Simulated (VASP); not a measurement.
# TiRh3 (Pm-3m) in VASP: a series of runs, part 2 of 2

VASP 6.6.1. Earlier steps stand in the parts before.

### Step 3. Single point, r2SCAN (13.11 Å³/atom)

This run uses another cell than the first one, of 13.11 Å³/atom.

File POSCAR:

```
TiRh3
1.0
    3.7425606791      0.0000000000      0.0000000000
    0.0000000000      3.7425606791      0.0000000000
    0.0000000000      0.0000000000      3.7425606791
Ti Rh
1 3
Direct
    0.0000000000      0.0000000000      0.0000000000
    0.0000000000      0.5000000000      0.5000000000
    0.5000000000      0.0000000000      0.5000000000
    0.5000000000      0.5000000000      0.0000000000
```

File INCAR.step1:

```
SYSTEM = TiRh3
PREC     = Accurate       ! precision mode
ENCUT    = 520            ! plane-wave cutoff, eV
ISMEAR   = 0              ! smearing method
SIGMA    = 0.1            ! smearing width, eV
LREAL    = .FALSE.        ! projectors in reciprocal space
LASPH    = .TRUE.         ! aspherical terms in the spheres
NELM     = 80             ! most SCF steps
NBANDS   = 36             ! bands
GGA      = PE             ! functional
ALGO     = Normal         ! electronic algorithm
EDIFF    = 1E-4           ! SCF threshold, eV
LWAVE    = .TRUE.         ! write WAVECAR
LCHARG   = .FALSE.        ! write CHGCAR
```

File INCAR.step2:

```
SYSTEM = TiRh3
PREC     = Accurate       ! precision mode
ENCUT    = 520            ! plane-wave cutoff, eV
EDIFF    = 1E-7           ! SCF threshold, eV
ISMEAR   = 0              ! smearing method
SIGMA    = 0.1            ! smearing width, eV
LREAL    = .FALSE.        ! projectors in reciprocal space
LASPH    = .TRUE.         ! aspherical terms in the spheres
NELM     = 80             ! most SCF steps
ALGO     = Normal         ! electronic algorithm
ISIF     = 2              ! what is computed and relaxed
LWAVE    = .FALSE.        ! write WAVECAR
LCHARG   = .FALSE.        ! write CHGCAR
METAGGA  = R2SCAN         ! meta-GGA
LMIXTAU  = .TRUE.       
NBANDS   = 36             ! bands
ISTART   = 1
```

File KPOINTS:

```
regular mesh
0
G
  12 12 12
  0 0 0
```

Potentials or basis: VASP PAW PBE potentials, release 64 (Ti_sv, Rh_pv).

The run is started by

```console
> cat potpaw_PBE.64/Ti_sv/POTCAR potpaw_PBE.64/Rh_pv/POTCAR > POTCAR
> cp INCAR.step1 INCAR
> mpirun -np 1 vasp_std > vasp.out
> cp INCAR.step2 INCAR
> mpirun -np 1 vasp_std > vasp.out
```

OUTCAR:

```text
SYSTEM = TiRh3
   PREC = Accurate
   ENCUT = 520
   EDIFF = 1E-7
   ISMEAR = 0
   LREAL = .FALSE.
   LASPH = .TRUE.
   NELM = 80
   ISIF = 2
   METAGGA = R2SCAN
   ISTART = 1

 ion  position               nearest neighbor table
   1  0.000  0.000  0.000-   2 2.65   3 2.65   4 2.65   2 2.65   3 2.65   2 2.65   4 2.65   2 2.65
                             3 2.65   4 2.65   3 2.65   4 2.65
   2  0.000  0.500  0.500-   1 2.65   3 2.65   4 2.65   1 2.65   4 2.65   1 2.65   3 2.65   1 2.65
                             3 2.65   4 2.65   4 2.65   3 2.65
   3  0.500  0.000  0.500-   1 2.65   2 2.65   4 2.65   1 2.65   4 2.65   2 2.65   4 2.65   4 2.65
                             1 2.65   2 2.65   1 2.65   2 2.65
   4  0.500  0.500  0.000-   1 2.65   2 2.65   3 2.65   2 2.65   3 2.65   1 2.65   3 2.65   3 2.65
                             1 2.65   2 2.65   2 2.65   1 2.65

  LATTYP: Found a simple cubic cell.
 ALAT       =     3.7425606791

  Lattice vectors:

 A1 = (   3.7425606791,   0.0000000000,   0.0000000000)
 A2 = (   0.0000000000,   3.7425606791,   0.0000000000)
 A3 = (   0.0000000000,   0.0000000000,   3.7425606791)

Analysis of symmetry for initial positions (statically):
[... 178 lines left out ...]
 E-fermi :  12.2084     XC(G=0): -15.1856

 val. band max:       12.1945984924   @ k =   0.3333   0.2500   0.1667
 cond. band min:      12.2157662789   @ k =   0.5000   0.4167   0.1667
 fundamental gap:      0.0211677865
 Fermi energy:        12.2084286656

 k-point     1 :       0.0000    0.0000    0.0000
  band No.  band energies     occupation
      1     -47.0589      2.00000
      2     -35.9972      2.00000
      3     -35.9972      2.00000
      4     -35.9972      2.00000
      5     -35.6148      2.00000
      6     -35.6148      2.00000
[... 925 lines left out ...]
     35      15.8581      0.00000
     36      17.9161      0.00000

 [... further k-points ...]

------------------------ aborting loop because EDIFF is reached ----------------------------------------

  FORCE on cell =-STRESS in cart. coord.  units (eV):
  Direction    XX          YY          ZZ          XY          YZ          ZX
  --------------------------------------------------------------------------------------
  -------------------------------------------------------------------------------------
  Total        6.3823027      6.3823027      6.3823027     -0.0000000      0.0000000     -0.0000000
  in kB      195.0659344    195.0659344    195.0659344     -0.0000000      0.0000000     -0.0000000
  external PRESSURE =     195.0659344 kB  Pullay stress =       0.0000000 kB

 VOLUME and BASIS-vectors are now :
 -----------------------------------------------------------------------------
  energy-cutoff  :      520.00
  volume of cell :       52.42
      direct lattice vectors                 reciprocal lattice vectors
     3.742560679  0.000000000  0.000000000     0.267196737  0.000000000  0.000000000
     0.000000000  3.742560679  0.000000000     0.000000000  0.267196737  0.000000000
     0.000000000  0.000000000  3.742560679     0.000000000  0.000000000  0.267196737

 POSITION                                       TOTAL-FORCE (eV/Angst)
 -----------------------------------------------------------------------------------
      0.00000      0.00000      0.00000         0.000000      0.000000      0.000000
      0.00000      1.87128      1.87128         0.000000      0.000000      0.000000
      1.87128      0.00000      1.87128         0.000000      0.000000      0.000000
      1.87128      1.87128      0.00000         0.000000      0.000000      0.000000
 -----------------------------------------------------------------------------------
    total drift:                                0.000000      0.000000      0.000000

  FREE ENERGIE OF THE ION-ELECTRON SYSTEM (eV)
  ---------------------------------------------------
  free  energy   TOTEN  =       -87.8584648402 eV

  energy  without entropy=      -87.8434396286  energy(sigma->0) =      -87.85095223
```

Wall time 14 min (1 thread of Intel Xeon 8259CL, shared host); peak memory 0.26 GiB.

What came out:

```yaml
Free_energy: -87.8585 eV
Pressure: 19.5 GPa
Band_gap_on_the_k_mesh: zero (an odd number of electrons rules out a gap without spin polarisation)
```

Levels at points of the mesh, in eV from the Fermi level:
| k point | band 27 | band 28 | band 29 | band 30 | band 31 | band 32 |
| --- | --- | --- | --- | --- | --- | --- |
| (0.00, 0.00, 0.00) | 1.54 | 1.54 | 1.54 | 3.02 | 3.02 | 3.69 |
| (0.50, 0.00, 0.00) | -1.28 | -1.09 | 0.03 | 1.18 | 1.18 | 1.54 |
| (0.50, 0.50, 0.00) | -1.82 | -1.29 | -0.95 | -0.83 | 1.61 | 1.61 |
| (0.50, 0.50, 0.50) | 1.03 | 1.03 | 1.16 | 1.16 | 1.16 | 1.17 |

Caveat: the cell stands under pressure; the PAW data sets were made with another functional, which shifts forces and pressure a little.

### Step 4. Single point, r2SCAN (13.52 Å³/atom)

This run uses another cell than the first one, of 13.52 Å³/atom.

File POSCAR:

```
TiRh3
1.0
    3.7819589499      0.0000000000      0.0000000000
    0.0000000000      3.7819589499      0.0000000000
    0.0000000000      0.0000000000      3.7819589499
Ti Rh
1 3
Direct
    0.0000000000      0.0000000000      0.0000000000
    0.0000000000      0.5000000000      0.5000000000
    0.5000000000      0.0000000000      0.5000000000
    0.5000000000      0.5000000000      0.0000000000
```

File INCAR.step1:

```
SYSTEM = TiRh3
ALGO = Normal ; EDIFF = 1E-4
ENCUT = 520 ; GGA = PE
ISMEAR = 0 ; LASPH = .TRUE.
LCHARG = .FALSE. ; LREAL = .FALSE.
LWAVE = .TRUE. ; NBANDS = 36
NELM = 60 ; PREC = Accurate
SIGMA = 0.1
```

File INCAR.step2:

```
SYSTEM = TiRh3
ALGO = Normal ; EDIFF = 1E-7
ENCUT = 520 ; ISIF = 2
ISMEAR = 0 ; ISTART = 1
LASPH = .TRUE. ; LCHARG = .FALSE.
LMIXTAU = .TRUE. ; LREAL = .FALSE.
LWAVE = .FALSE. ; METAGGA = R2SCAN
NBANDS = 36 ; NELM = 60
PREC = Accurate ; SIGMA = 0.1
```

File KPOINTS:

```
k-points
0
G
  12 12 12
  0 0 0
```

The run is started by

```console
> cat potpaw_PBE.64/Ti_sv/POTCAR potpaw_PBE.64/Rh_pv/POTCAR > POTCAR
> cp INCAR.step1 INCAR
> mpirun -np 1 vasp_std > vasp.out
> cp INCAR.step2 INCAR
> mpirun -np 1 vasp_std > vasp.out
```

It took 16 min on 1 thread of Intel Xeon 8259CL, shared host; peak memory 0.27 GiB.

It converged, with:

- Free energy: -88.0099 eV
- Pressure: 9.5 GPa
- Band gap on the k mesh: zero (an odd number of electrons rules out a gap without spin polarisation)

Levels at points of the mesh, in eV from the Fermi level:
```tsv
k point	band 25	band 26	band 27	band 28	band 29	band 30	band 31	band 32	band 33	band 34
(0.00, 0.00, 0.00)	-0.30	0.90	1.46	1.46	1.46	2.90	2.90	3.54	3.54	3.54
(0.50, 0.00, 0.00)	-1.37	-1.23	-1.23	-1.03	0.02	1.15	1.15	1.46	1.91	2.19
(0.50, 0.50, 0.00)	-1.77	-1.73	-1.73	-1.23	-0.91	-0.79	1.57	1.57	1.76	3.68
(0.50, 0.50, 0.50)	-1.75	0.98	0.98	0.98	1.11	1.11	1.11	1.17	2.73	2.73
```

Caveat: the cell stands under pressure; the PAW data sets were made with another functional, which shifts forces and pressure a little.

### Step 5. Single point, r2SCAN

File POSCAR:

```
TiRh3
1.0
    3.8205530334      0.0000000000      0.0000000000
    0.0000000000      3.8205530334      0.0000000000
    0.0000000000      0.0000000000      3.8205530334
Ti Rh
1 3
Direct
    0.0000000000      0.0000000000      0.0000000000
    0.0000000000      0.5000000000      0.5000000000
    0.5000000000      0.0000000000      0.5000000000
    0.5000000000      0.5000000000      0.0000000000
```

File INCAR.step1:

```
SYSTEM = TiRh3
  PREC = Accurate
  ENCUT = 520
  ISMEAR = 0
  SIGMA = 0.1
  LREAL = .False.
  LASPH = .True.
  NELM = 60
  NBANDS = 36
  GGA = PE
  ALGO = Normal
  EDIFF = 1E-4
  LWAVE = .True.
  LCHARG = .False.
```

File INCAR.step2:

```
SYSTEM = TiRh3
  PREC = Accurate
  ENCUT = 520
  EDIFF = 1E-6
  ISMEAR = 0
  SIGMA = 0.1
  LREAL = .False.
  LASPH = .True.
  NELM = 60
  ALGO = Normal
  ISIF = 2
  LWAVE = .False.
  LCHARG = .False.
  METAGGA = R2SCAN
  LMIXTAU = .True.
  NBANDS = 36
  ISTART = 1
```

File KPOINTS:

```
regular mesh
0
Gamma
  12 12 12
  0 0 0
```

The run is started by

```console
> cat potpaw_PBE.64/Ti_sv/POTCAR potpaw_PBE.64/Rh_pv/POTCAR > POTCAR
> cp INCAR.step1 INCAR
> mpirun -np 1 vasp_std > vasp.out
> cp INCAR.step2 INCAR
> mpirun -np 1 vasp_std > vasp.out
```

Wall time 14 min (1 thread of Intel Xeon 8259CL, shared host); peak memory 0.27 GiB.

Results (log left out):

```yaml
Free_energy: -88.0653 eV
Pressure: 1.1 GPa
Band_gap_on_the_k_mesh: zero (an odd number of electrons rules out a gap without spin polarisation)
```

Levels at points of the mesh, in eV from the Fermi level:
```csv
k point,band 27,band 28,band 29,band 30,band 31,band 32
"(0.00, 0.00, 0.00)",1.39,1.39,1.39,2.78,2.78,3.40
"(0.50, 0.00, 0.00)",-1.18,-0.99,0.01,1.12,1.12,1.39
"(0.50, 0.50, 0.00)",-1.65,-1.16,-0.88,-0.75,1.53,1.53
"(0.50, 0.50, 0.50)",0.93,0.93,1.07,1.07,1.07,1.18
```

Caveat: the PAW data sets were made with another functional, which shifts forces and pressure a little.

### Step 6. The runs side by side

```tsv
cell	k mesh	gap on the mesh (eV)	pressure (GPa)
a = 3.822 Å, 4 atoms	6 × 6 × 6	none	0.8
a = 3.743 Å, 4 atoms	12 × 12 × 12	none	19.5
a = 3.782 Å, 4 atoms	12 × 12 × 12	none	9.5
a = 3.821 Å, 4 atoms	12 × 12 × 12	none	1.1
```

Alike in all rows: task single point; level r2SCAN; potentials or basis VASP PAW PBE potentials, release 64 (Ti_sv, Rh_pv); no spin polarisation; cutoff (eV) 520; smearing gaussian 0.1 eV.

Caveats: the PAW data sets were made with another functional, which shifts forces and pressure a little; the cell stands under pressure (at least some runs).

Absolute energies hang on the potentials; compare differences alone.

The gap in the log of VASP goes by the Fermi energy; the results here count the filled bands.